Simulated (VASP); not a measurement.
# Gap, carriers and strain in PbO, part 6 of 11

Wanted: where the band edges of PbO lie, how heavy the carriers are and how strain moves the gap. The start is a cell from a database of measured crystal structures.

VASP 6.6.1, plane waves and PAW; the level of theory is named at each step.

So far, least gap on mesh and path (eV): step 3 (bands on a dense mesh, LDA) 1.24; step 5 (bands with spin-orbit coupling, LDA, spin-orbit coupling) 1.22; step 8 (bands on the mesh of the strain series, LDA) 1.24.

The database entry behind the starting cell differs from later determinations by our own check (an axis about 0.4 % long against later determinations), so it need not match the best structure at ambient conditions.

**9. Strained cell, atoms relaxed, strain hydrostatic -0.5 %**

Level of this step: LDA; plane waves and PAW (Pb_d, O) (VASP).

Strain can move atoms inside the cell where symmetry leaves them free, so a relaxation comes before the gap is read.

The input, INCAR:

```
SYSTEM = PbO
PREC = Accurate
ENCUT = 520
EDIFF = 1E-06
NELM = 100
ISMEAR = 0
SIGMA = 0.02
LREAL = .FALSE.
ALGO = Normal
GGA = CA
NBANDS = 26
LORBIT = 11
LWAVE = .FALSE.
LCHARG = .FALSE.
KPAR = 4
IBRION = 2
NSW = 30
ISIF = 2
EDIFFG = -0.003
```

The input, POSCAR:

```
PbO
1.0
    3.9700500000      0.0000000000      0.0000000000
    0.0000000000      3.9700500000      0.0000000000
    0.0000000000      0.0000000000      4.9849500000
Pb O
2 2
Direct
    0.0000000000      0.5000000000      0.2333557641
    0.5000000000      0.0000000000      0.7666442359
    0.0000000000      0.0000000000      0.0000000000
    0.5000000000      0.5000000000      0.0000000000
```

The input, KPOINTS:

```
Automatic mesh
0
Gamma
8 8 6
0 0 0
```

PAW data sets: Pb_d and O (LDA family, release 64).

Command:

```console
> mpirun -np 4 vasp_std
```

The log of the run:

```text
[... set-up lines as in an earlier step ...]
 entering main loop
       N       E                     dE             d eps       ncg     rms          rms(c)
DAV:   1     0.457481945771E+03    0.45748E+03   -0.20071E+04  3120   0.184E+03
DAV:   2     0.333489056317E+02   -0.42413E+03   -0.41174E+03  3214   0.472E+02
DAV:   3    -0.261318689110E+02   -0.59481E+02   -0.57970E+02  4082   0.191E+02
DAV:   4    -0.287104940887E+02   -0.25786E+01   -0.25667E+01  3590   0.413E+01
DAV:   5    -0.287887563526E+02   -0.78262E-01   -0.78163E-01  3926   0.767E+00    0.119E+01
DAV:   6    -0.246609248895E+02    0.41278E+01   -0.25067E+01  4668   0.426E+01    0.524E+00
DAV:   7    -0.244609528088E+02    0.19997E+00   -0.28500E+00  3936   0.127E+01    0.243E+00
DAV:   8    -0.244137886252E+02    0.47164E-01   -0.64802E-01  3592   0.545E+00    0.954E-01
DAV:   9    -0.243944761633E+02    0.19312E-01   -0.88868E-02  4910   0.266E+00    0.226E-01
DAV:  10    -0.243956183214E+02   -0.11422E-02   -0.13382E-02  3744   0.806E-01    0.952E-02
DAV:  11    -0.243953220822E+02    0.29624E-03   -0.24296E-03  5410   0.424E-01    0.616E-02
DAV:  12    -0.243952913946E+02    0.30688E-04   -0.21063E-04  4250   0.133E-01    0.441E-02
DAV:  13    -0.243952686180E+02    0.22777E-04   -0.12639E-04  5044   0.954E-02    0.655E-03
DAV:  14    -0.243952688438E+02   -0.22581E-06   -0.12123E-05  4794   0.387E-02    0.640E-03
DAV:  15    -0.243952681004E+02    0.74339E-06   -0.43899E-06  3092   0.241E-02
   1 F= -.24395268E+02 E0= -.24395268E+02  d E =-.243953E+02
 curvature:   0.00 expect dE= 0.000E+00 dE for cont linesearch  0.000E+00
 trial: gam= 0.00000 g(F)=  0.420E-02 g(S)=  0.000E+00 ort = 0.000E+00 (trialstep = 0.100E+01)
 search vector abs. value=  0.420E-02
 bond charge predicted
       N       E                     dE             d eps       ncg     rms          rms(c)
DAV:   1    -0.243951858483E+02    0.82995E-04   -0.14639E+00  3768   0.626E+00    0.111E-01
DAV:   2    -0.243978141668E+02   -0.26283E-02   -0.30470E-02  4642   0.175E+00    0.597E-02
DAV:   3    -0.243977856028E+02    0.28564E-04   -0.24497E-04  4302   0.164E-01    0.365E-02
DAV:   4    -0.243977618978E+02    0.23705E-04   -0.60275E-05  4154   0.801E-02    0.817E-03
DAV:   5    -0.243977615238E+02    0.37403E-06   -0.44925E-06  3514   0.158E-02
   2 F= -.24397762E+02 E0= -.24397762E+02  d E =-.249342E-02
 trial-energy change:   -0.002493  1 .order   -0.002495   -0.004204   -0.000786
 step:   1.2299(harm=  1.2299)  dis= 0.01239  next Energy=   -24.397854 (dE=-0.259E-02)
 bond charge predicted
       N       E                     dE             d eps       ncg     rms          rms(c)
DAV:   1    -0.243977463067E+02    0.15591E-04   -0.77603E-02  3794   0.143E+00    0.198E-02
DAV:   2    -0.243978537345E+02   -0.10743E-03   -0.12000E-03  4328   0.312E-01    0.107E-02
DAV:   3    -0.243978533131E+02    0.42139E-06   -0.21670E-05  4040   0.333E-02    0.550E-03
DAV:   4    -0.243978527602E+02    0.55297E-06   -0.10179E-06  2136   0.142E-02
   3 F= -.24397853E+02 E0= -.24397853E+02  d E =-.258466E-02
 curvature:  -0.61 expect dE=-0.177E-06 dE for cont linesearch -0.177E-06
 trial: gam= 0.00000 g(F)=  0.288E-06 g(S)=  0.000E+00 ort =-0.348E-04 (trialstep = 0.105E+01)
 search vector abs. value=  0.288E-06
 reached required accuracy - stopping structural energy minimisation
```

Run time: 79 s. Hardware: 4 MPI ranks of AMD EPYC 7R43, shared host; peak memory 0.82 GiB.

From OUTCAR (step 9):

```text
   ENCUT  =  520.0 eV  38.22 Ry    6.18 a.u.   7.38  7.38  9.27*2*pi/ulx,y,z

   NELECT =      40.0000    total number of electrons

 E-fermi :   5.0425

 k-point     1 :       0.0000    0.0000    0.0000
  band No.  band energies     occupation
    ...
     16       0.5272      2.00000
     17       3.1935      2.00000
     18       3.1946      2.00000
     19       3.1946      2.00000
     20       4.9341      2.00000
     21       7.2833      0.00000
     22      10.2876      0.00000
     23      10.5881      0.00000
     24      10.5881      0.00000
     25      11.4986      0.00000
    ...

  Total       -0.6165996     -0.6165996     -0.3541160      0.0000000     -0.0000000      0.0000000
  in kB      -12.5736421    -12.5736421     -7.2211008      0.0000000     -0.0000000      0.0000000
  external PRESSURE =     -10.7894617 kB  Pullay stress =       0.0000000 kB

 POSITION                                       TOTAL-FORCE (eV/Angst)
 -----------------------------------------------------------------------------------
      0.00000      1.98503      1.17565         0.000000      0.000000     -0.001729
      1.98503      0.00000      3.80930         0.000000     -0.000000      0.001729
      0.00000      0.00000      0.00000         0.000000      0.000000      0.000000
      1.98503      1.98503      0.00000         0.000000     -0.000000      0.000000
 -----------------------------------------------------------------------------------
    total drift:                                0.000000      0.000000     -0.000000

  FREE ENERGIE OF THE ION-ELECTRON SYSTEM (eV)
  ---------------------------------------------------
  free  energy   TOTEN  =       -24.3978527602 eV

  energy  without entropy=      -24.3978527602  energy(sigma->0) =      -24.39785276

[... 6 parts as in an earlier step ...]

[... 11 further parts left out ...]
```

CONTCAR:

```
PbO
   1.00000000000000
     3.9700500000000001    0.0000000000000000    0.0000000000000000
     0.0000000000000000    3.9700500000000001    0.0000000000000000
     0.0000000000000000    0.0000000000000000    4.9849500000000004
  Pb              O
     2     2
Direct
     0.0000000000000000    0.5000000000000000    0.2358403865624519
     0.5000000000000000    0.0000000000000000    0.7641596134375481
     0.0000000000000000    0.0000000000000000    0.0000000000000000
     0.5000000000000000    0.5000000000000000    0.0000000000000000
```

The steps of the relaxation:

```tsv
step	energy less that of the first step (eV)	largest force (eV/Å)
1	0.0000	0.2087
2	-0.0025	0.0390
3	-0.0026	0.0017
```

The atoms that moved most (Å):

```tsv
atom	dx	dy	dz	length
Pb1	0.000	0.000	0.012	0.012
Pb2	0.000	0.000	-0.012	0.012
```

Final coordinates:

```xyz
4
Lattice="3.9701 0.0000 0.0000 0.0000 3.9701 0.0000 0.0000 0.0000 4.9850" Properties=species:S:1:pos:R:3 pbc="T T T"
Pb    0.0000    1.9850    1.1757
Pb    1.9850    0.0000    3.8093
O     0.0000    0.0000    0.0000
O     1.9850    1.9850    0.0000
```

Numbers from this step:

* SCF cycles: 24
* bands: 26
* free energy (TOTEN): -24.40 eV
* Fermi energy: 5.043 eV
* pressure: -1.079 GPa
* valence top at k: 0.125, 0, 0
* least direct gap at k: 0, 0, 0.1667
* gap on the k-mesh: 1.165 eV
* least direct gap on the k-mesh: 2.232 eV

The relaxation ends 0.6 meV an atom lower, with a largest force of 0.0017 eV/Å.

**10. Bands of the strained cell, strain hydrostatic -0.5 %**

The gap is read at the strained, relaxed geometry.

INCAR: that of step 9 with these lines changed.

```diff
@@ -10,3 +10,3 @@
 GGA = CA
-NBANDS = 26
+NBANDS = 34
 LORBIT = 11
@@ -15,5 +15,2 @@
 KPAR = 4
-IBRION = 2
-NSW = 30
 ISIF = 2
-EDIFFG = -0.003
```

POSCAR: that of step 9 with these lines changed.

```diff
@@ -8,4 +8,4 @@
 Direct
-    0.0000000000      0.5000000000      0.2333557641
-    0.5000000000      0.0000000000      0.7666442359
+    0.0000000000      0.5000000000      0.2358403866
+    0.5000000000      0.0000000000      0.7641596134
     0.0000000000      0.0000000000      0.0000000000
```

KPOINTS is that of step 9.

The input, KPOINTS_OPT:

```
Line mode
16
Line-mode
Reciprocal
  0.00000000   0.00000000   0.00000000 GAMMA
  0.00000000   0.50000000   0.00000000 X

  0.00000000   0.50000000   0.00000000 X
  0.50000000   0.50000000   0.00000000 M

  0.50000000   0.50000000   0.00000000 M
  0.00000000   0.00000000   0.00000000 GAMMA

  0.00000000   0.00000000   0.00000000 GAMMA
  0.00000000   0.00000000   0.50000000 Z

  0.00000000   0.00000000   0.50000000 Z
  0.00000000   0.50000000   0.50000000 R

  0.00000000   0.50000000   0.50000000 R
  0.50000000   0.50000000   0.50000000 A

  0.50000000   0.50000000   0.50000000 A
  0.00000000   0.00000000   0.50000000 Z

  0.00000000   0.50000000   0.00000000 X
  0.00000000   0.50000000   0.50000000 R

  0.50000000   0.50000000   0.00000000 M
  0.50000000   0.50000000   0.50000000 A
```

Command:

```console
> mpirun -np 4 vasp_std
```

The log of the run:

```text
[... set-up lines as in an earlier step ...]
 entering main loop
       N       E                     dE             d eps       ncg     rms          rms(c)
DAV:   1     0.467210257103E+03    0.46721E+03   -0.18714E+04  4088   0.140E+03
DAV:   2     0.311632085438E+02   -0.43605E+03   -0.40707E+03  4154   0.397E+02
DAV:   3    -0.260895996559E+02   -0.57253E+02   -0.55584E+02  4760   0.156E+02
DAV:   4    -0.287131679540E+02   -0.26236E+01   -0.26142E+01  4948   0.346E+01
DAV:   5    -0.288011916643E+02   -0.88024E-01   -0.87997E-01  5400   0.678E+00    0.119E+01
DAV:   6    -0.246924220945E+02    0.41088E+01   -0.19545E+01  6208   0.326E+01    0.536E+00
DAV:   7    -0.244678108581E+02    0.22461E+00   -0.25804E+00  5046   0.996E+00    0.238E+00
DAV:   8    -0.244056592425E+02    0.62152E-01   -0.49936E-01  4796   0.374E+00    0.672E-01
DAV:   9    -0.243976313742E+02    0.80279E-02   -0.36377E-02  6572   0.136E+00    0.238E-01
DAV:  10    -0.243981457515E+02   -0.51438E-03   -0.91686E-03  5266   0.618E-01    0.852E-02
DAV:  11    -0.243978848536E+02    0.26090E-03   -0.14682E-03  6902   0.291E-01    0.498E-02
DAV:  12    -0.243978570163E+02    0.27837E-04   -0.14601E-04  6080   0.896E-02    0.212E-02
DAV:  13    -0.243978528279E+02    0.41884E-05   -0.38662E-05  4788   0.326E-02    0.344E-03
DAV:  14    -0.243978527547E+02    0.73217E-07   -0.12251E-06  3126   0.911E-03
   1 F= -.24397853E+02 E0= -.24397853E+02  d E =-.286668E-14
 Start KPOINTS_OPT (optional k-point list driver)
k-point batch [1-60\144]
       N       E                     dE             ncg
DAV:   1     0.136470686420E+05   -0.28928E+05     4128
DAV:   2    -0.113887820900E+05   -0.25036E+05     4176
DAV:   3    -0.145467448642E+05   -0.31580E+04     4814
DAV:   4    -0.146926553162E+05   -0.14591E+03     5054
DAV:   5    -0.146977172005E+05   -0.50619E+01     5600
DAV:   6    -0.146978955142E+05   -0.17831E+00     5458
DAV:   7    -0.146979025263E+05   -0.70121E-02     5818
DAV:   8    -0.146979025608E+05   -0.34491E-04     4928
DAV:   9    -0.146979025615E+05   -0.71325E-06     3306
[...]
k-point batch [121-144\144]
       N       E                     dE             ncg
DAV:   1     0.468172495985E+05   -0.26765E+05     1640
DAV:   2     0.368027022838E+05   -0.10015E+05     1656
DAV:   3     0.355223392483E+05   -0.12804E+04     1986
DAV:   4     0.354636345425E+05   -0.58705E+02     1976
DAV:   5     0.354616110282E+05   -0.20235E+01     2288
DAV:   6     0.354615408202E+05   -0.70208E-01     2144
DAV:   7     0.354615381866E+05   -0.26336E-02     2368
DAV:   8     0.354615381724E+05   -0.14174E-04     1964
DAV:   9     0.354615381722E+05   -0.25351E-06     1392
```

Wall time 1.9 min (4 MPI ranks); peak memory 1.2 GiB.

OUTCAR, selected parts (step 10):

```text
   NELECT =      40.0000    total number of electrons

 E-fermi :   5.0548

 k-point     1 :       0.0000    0.0000    0.0000
  band No.  band energies     occupation
    ...
     16       0.5272      2.00000
     17       3.1934      2.00000
     18       3.1945      2.00000
     19       3.1945      2.00000
     20       4.9340      2.00000
     21       7.2833      0.00000
     22      10.2876      0.00000
     23      10.5881      0.00000
     24      10.5881      0.00000
     25      11.4985      0.00000
    ...

  Total       -0.6143147     -0.6143147     -0.3525080      0.0000000      0.0000000      0.0000000
  in kB      -12.5270480    -12.5270480     -7.1883100      0.0000000      0.0000000      0.0000000
  external PRESSURE =     -10.7474686 kB  Pullay stress =       0.0000000 kB

 POSITION                                       TOTAL-FORCE (eV/Angst)
 -----------------------------------------------------------------------------------
      0.00000      1.98503      1.17565        -0.000000     -0.000000      0.001393
      1.98503      0.00000      3.80930         0.000000     -0.000000     -0.001393
      0.00000      0.00000      0.00000         0.000000     -0.000000      0.000000
      1.98503      1.98503      0.00000         0.000000      0.000000      0.000000
 -----------------------------------------------------------------------------------
    total drift:                                0.000000      0.000000      0.000000

  FREE ENERGIE OF THE ION-ELECTRON SYSTEM (eV)
  ---------------------------------------------------
  free  energy   TOTEN  =       -24.3978527547 eV

  energy  without entropy=      -24.3978527547  energy(sigma->0) =      -24.39785275

[... 9 parts as in an earlier step ...]

[... 8 further parts left out ...]
```

Numbers from this step:

```
SCF cycles                        : 14
bands                             : 34
Fermi energy                      : 5.055 eV
pressure                          : -1.075 GPa
least gap on mesh and path        : 1.164 eV
least direct gap on mesh and path : 2.225 eV
valence top at k                  : 0.1, 0.1, 0
least direct gap at k             : 0, 0, 0.2
```

The electronic bands at the labelled points (eV, zero at the valence-band top; v1 is the highest filled band, c1 the lowest empty one):

```tsv
point	v4	v3	v2	v1	c1	c2	c3	c4
Γ	-1.76	-1.76	-1.76	-0.02	2.33	5.33	5.63	5.63
0.47 of the way	-2.54	-2.13	-1.98	-0.14	3.44	3.61	5.46	5.91
X	-3.14	-3.14	-1.69	-1.69	3.36	3.36	6.49	6.49
0.53 of the way	-2.17	-2.17	-1.46	-1.46	2.39	2.39	5.38	5.38
M	-1.65	-1.65	-1.12	-1.12	1.16	1.16	5.22	5.22
0.53 of the way	-2.89	-2.73	-1.38	-0.37	3.26	3.53	4.68	4.97
Γ	-1.76	-1.76	-1.76	-0.02	2.33	5.33	5.63	5.63
0.53 of the way	-1.79	-1.78	-1.78	-0.39	1.88	4.44	4.44	4.82
Z	-1.81	-1.79	-1.79	-0.95	1.78	3.94	3.94	4.19
0.47 of the way	-2.33	-2.15	-1.21	-0.93	2.27	2.87	4.49	6.40
R	-3.10	-3.10	-1.00	-1.00	3.05	3.05	6.29	6.29
0.53 of the way	-1.76	-1.76	-1.55	-1.55	3.46	3.46	4.47	4.47
A	-2.26	-2.26	-1.12	-1.12	3.44	3.44	4.71	4.71
0.53 of the way	-3.03	-1.56	-1.37	-1.03	2.32	3.63	3.71	6.58
Z	-1.81	-1.79	-1.79	-0.95	1.78	3.94	3.94	4.19
jump to X	-3.14	-3.14	-1.69	-1.69	3.36	3.36	6.49	6.49
0.47 of the way	-3.12	-3.12	-1.34	-1.34	3.21	3.21	6.49	6.49
R	-3.10	-3.10	-1.00	-1.00	3.05	3.05	6.29	6.29
jump to M	-1.65	-1.65	-1.12	-1.12	1.16	1.16	5.22	5.22
0.47 of the way	-1.94	-1.94	-1.12	-1.12	1.90	1.90	5.47	5.47
A	-2.26	-2.26	-1.12	-1.12	3.44	3.44	4.71	4.71
```

Of the projections kept (Pb, O), the largest for each band there; the rest of the weight can lie on other orbitals:

```tsv
point	v4	v3	v2	v1	c1	c2	c3	c4
Γ	O 0.93	O 0.90	O 0.90	O 0.60	Pb 0.81	Pb 0.94	Pb 0.65	Pb 0.65
X	O 0.80	O 0.80	O 0.60	O 0.60	Pb 0.58	Pb 0.58	Pb 0.56	Pb 0.56
M	Pb 0.58	Pb 0.58	O 0.97	O 0.97	Pb 0.83	Pb 0.83	Pb 0.87	Pb 0.87
Γ	O 0.93	O 0.90	O 0.90	O 0.60	Pb 0.81	Pb 0.94	Pb 0.65	Pb 0.65
Z	O 0.92	O 0.89	O 0.89	O 0.78	Pb 0.91	Pb 0.92	Pb 0.92	Pb 0.87
R	O 0.81	O 0.81	O 0.69	O 0.69	O 0.59	O 0.59	Pb 0.84	Pb 0.84
```

For the least gap on mesh and path, step 8 gave 1.24 eV; this run, with strain hydrostatic -0.5 %, gives 1.16 eV.

**11. Strained cell, atoms relaxed, strain hydrostatic 0.5 %**

INCAR: that of step 10 with these lines changed.

```diff
@@ -10,3 +10,3 @@
 GGA = CA
-NBANDS = 34
+NBANDS = 26
 LORBIT = 11
@@ -15,2 +15,5 @@
 KPAR = 4
+IBRION = 2
+NSW = 30
 ISIF = 2
+EDIFFG = -0.003
```

The input, POSCAR:

```
PbO
1.0
    4.0099500000      0.0000000000      0.0000000000
    0.0000000000      4.0099500000      0.0000000000
    0.0000000000      0.0000000000      5.0350500000
Pb O
2 2
Direct
    0.0000000000      0.5000000000      0.2333557641
    0.5000000000      0.0000000000      0.7666442359
    0.0000000000      0.0000000000      0.0000000000
    0.5000000000      0.5000000000      0.0000000000
```

KPOINTS is that of step 10.

Command:

```console
> mpirun -np 4 vasp_std
```

The log of the run:

```text
[... set-up lines as in an earlier step ...]
 entering main loop
       N       E                     dE             d eps       ncg     rms          rms(c)
DAV:   1     0.456021172146E+03    0.45602E+03   -0.19933E+04  3120   0.182E+03
DAV:   2     0.325658288871E+02   -0.42346E+03   -0.41106E+03  3252   0.465E+02
DAV:   3    -0.262016864562E+02   -0.58768E+02   -0.57455E+02  3974   0.188E+02
DAV:   4    -0.287663923666E+02   -0.25647E+01   -0.25530E+01  3658   0.411E+01
[...]
DAV:  12    -0.243729981346E+02    0.49424E-04   -0.25943E-04  4620   0.162E-01    0.331E-02
DAV:  13    -0.243729869214E+02    0.11213E-04   -0.85273E-05  4030   0.673E-02    0.474E-03
DAV:  14    -0.243729866967E+02    0.22474E-06   -0.42070E-06  3098   0.284E-02
   1 F= -.24372987E+02 E0= -.24372987E+02  d E =-.243730E+02
[...]
2 F= -.24375419E+02 E0= -.24375419E+02  d E =-.243279E-02
[...]
3 F= -.24375576E+02 E0= -.24375576E+02  d E =-.258940E-02
[...]
4 F= -.24375577E+02 E0= -.24375577E+02  d E =-.259052E-02
[...]
reached required accuracy - stopping structural energy minimisation
```

Elapsed: 1.8 min, on 4 MPI ranks; peak memory 0.83 GiB.

From OUTCAR (step 11):

```text
  Total       -1.3492959     -1.3492959     -0.5649862      0.0000000      0.0000000      0.0000000
  in kB      -26.7015251    -26.7015251    -11.1806420      0.0000000      0.0000000      0.0000000
  external PRESSURE =     -21.5278974 kB  Pullay stress =       0.0000000 kB

 POSITION                                       TOTAL-FORCE (eV/Angst)
 -----------------------------------------------------------------------------------
      0.00000      2.00497      1.16216         0.000000      0.000000      0.001118
      2.00497      4.00995      3.87289        -0.000000     -0.000000     -0.001118
      0.00000      4.00995      0.00000         0.000000     -0.000000      0.000000
      2.00497      2.00497      0.00000         0.000000      0.000000      0.000000
 -----------------------------------------------------------------------------------
    total drift:                                0.000000      0.000000     -0.000000

  FREE ENERGIE OF THE ION-ELECTRON SYSTEM (eV)
  ---------------------------------------------------
  free  energy   TOTEN  =       -24.3755772150 eV

  energy  without entropy=      -24.3755772150  energy(sigma->0) =      -24.37557722

[... 2 parts as in an earlier step ...]

[... 2 further parts left out ...]
[key lines of the parts left out:]
E-fermi :   4.7318
```

The steps of the relaxation:

```tsv
step	energy less that of the first step (eV)	largest force (eV/Å)
1	0.0000	0.2002
2	-0.0024	0.0488
3	-0.0026	0.0033
4	-0.0026	0.0011
```

The atoms that moved most (Å):

```tsv
atom	dx	dy	dz	length
Pb1	0.000	0.000	-0.013	0.013
Pb2	0.000	0.000	0.013	0.013
```

The relaxed structure:

```xyz
4
Lattice="4.0099 0.0000 0.0000 0.0000 4.0099 0.0000 0.0000 0.0000 5.0351" Properties=species:S:1:pos:R:3 pbc="T T T"
Pb    0.0000    2.0050    1.1622
Pb    2.0050    0.0000    3.8729
O     0.0000    0.0000    0.0000
O     2.0050    2.0050    0.0000
```

The relaxation ends 0.6 meV an atom lower, with a largest force of 0.0011 eV/Å.

(Part 6 of 11 ends here.)

[Lines on the potential files, build, host, timing and source positions are cut from VASP's logs without a mark.]

[Logs are printed without paths, hosts, clocks, repeated set-up lines and the standing remarks that a program may print on its own settings, such as how far it seeks lower states.]

[Hosts, paths, dates, database ids (printed as entryN), source tags and the programs' standing remarks are cut or masked in the printed files.]

[In band tables of VASP the shares of atoms and orbitals are scaled to a sum of 1 inside the atoms' spheres.]
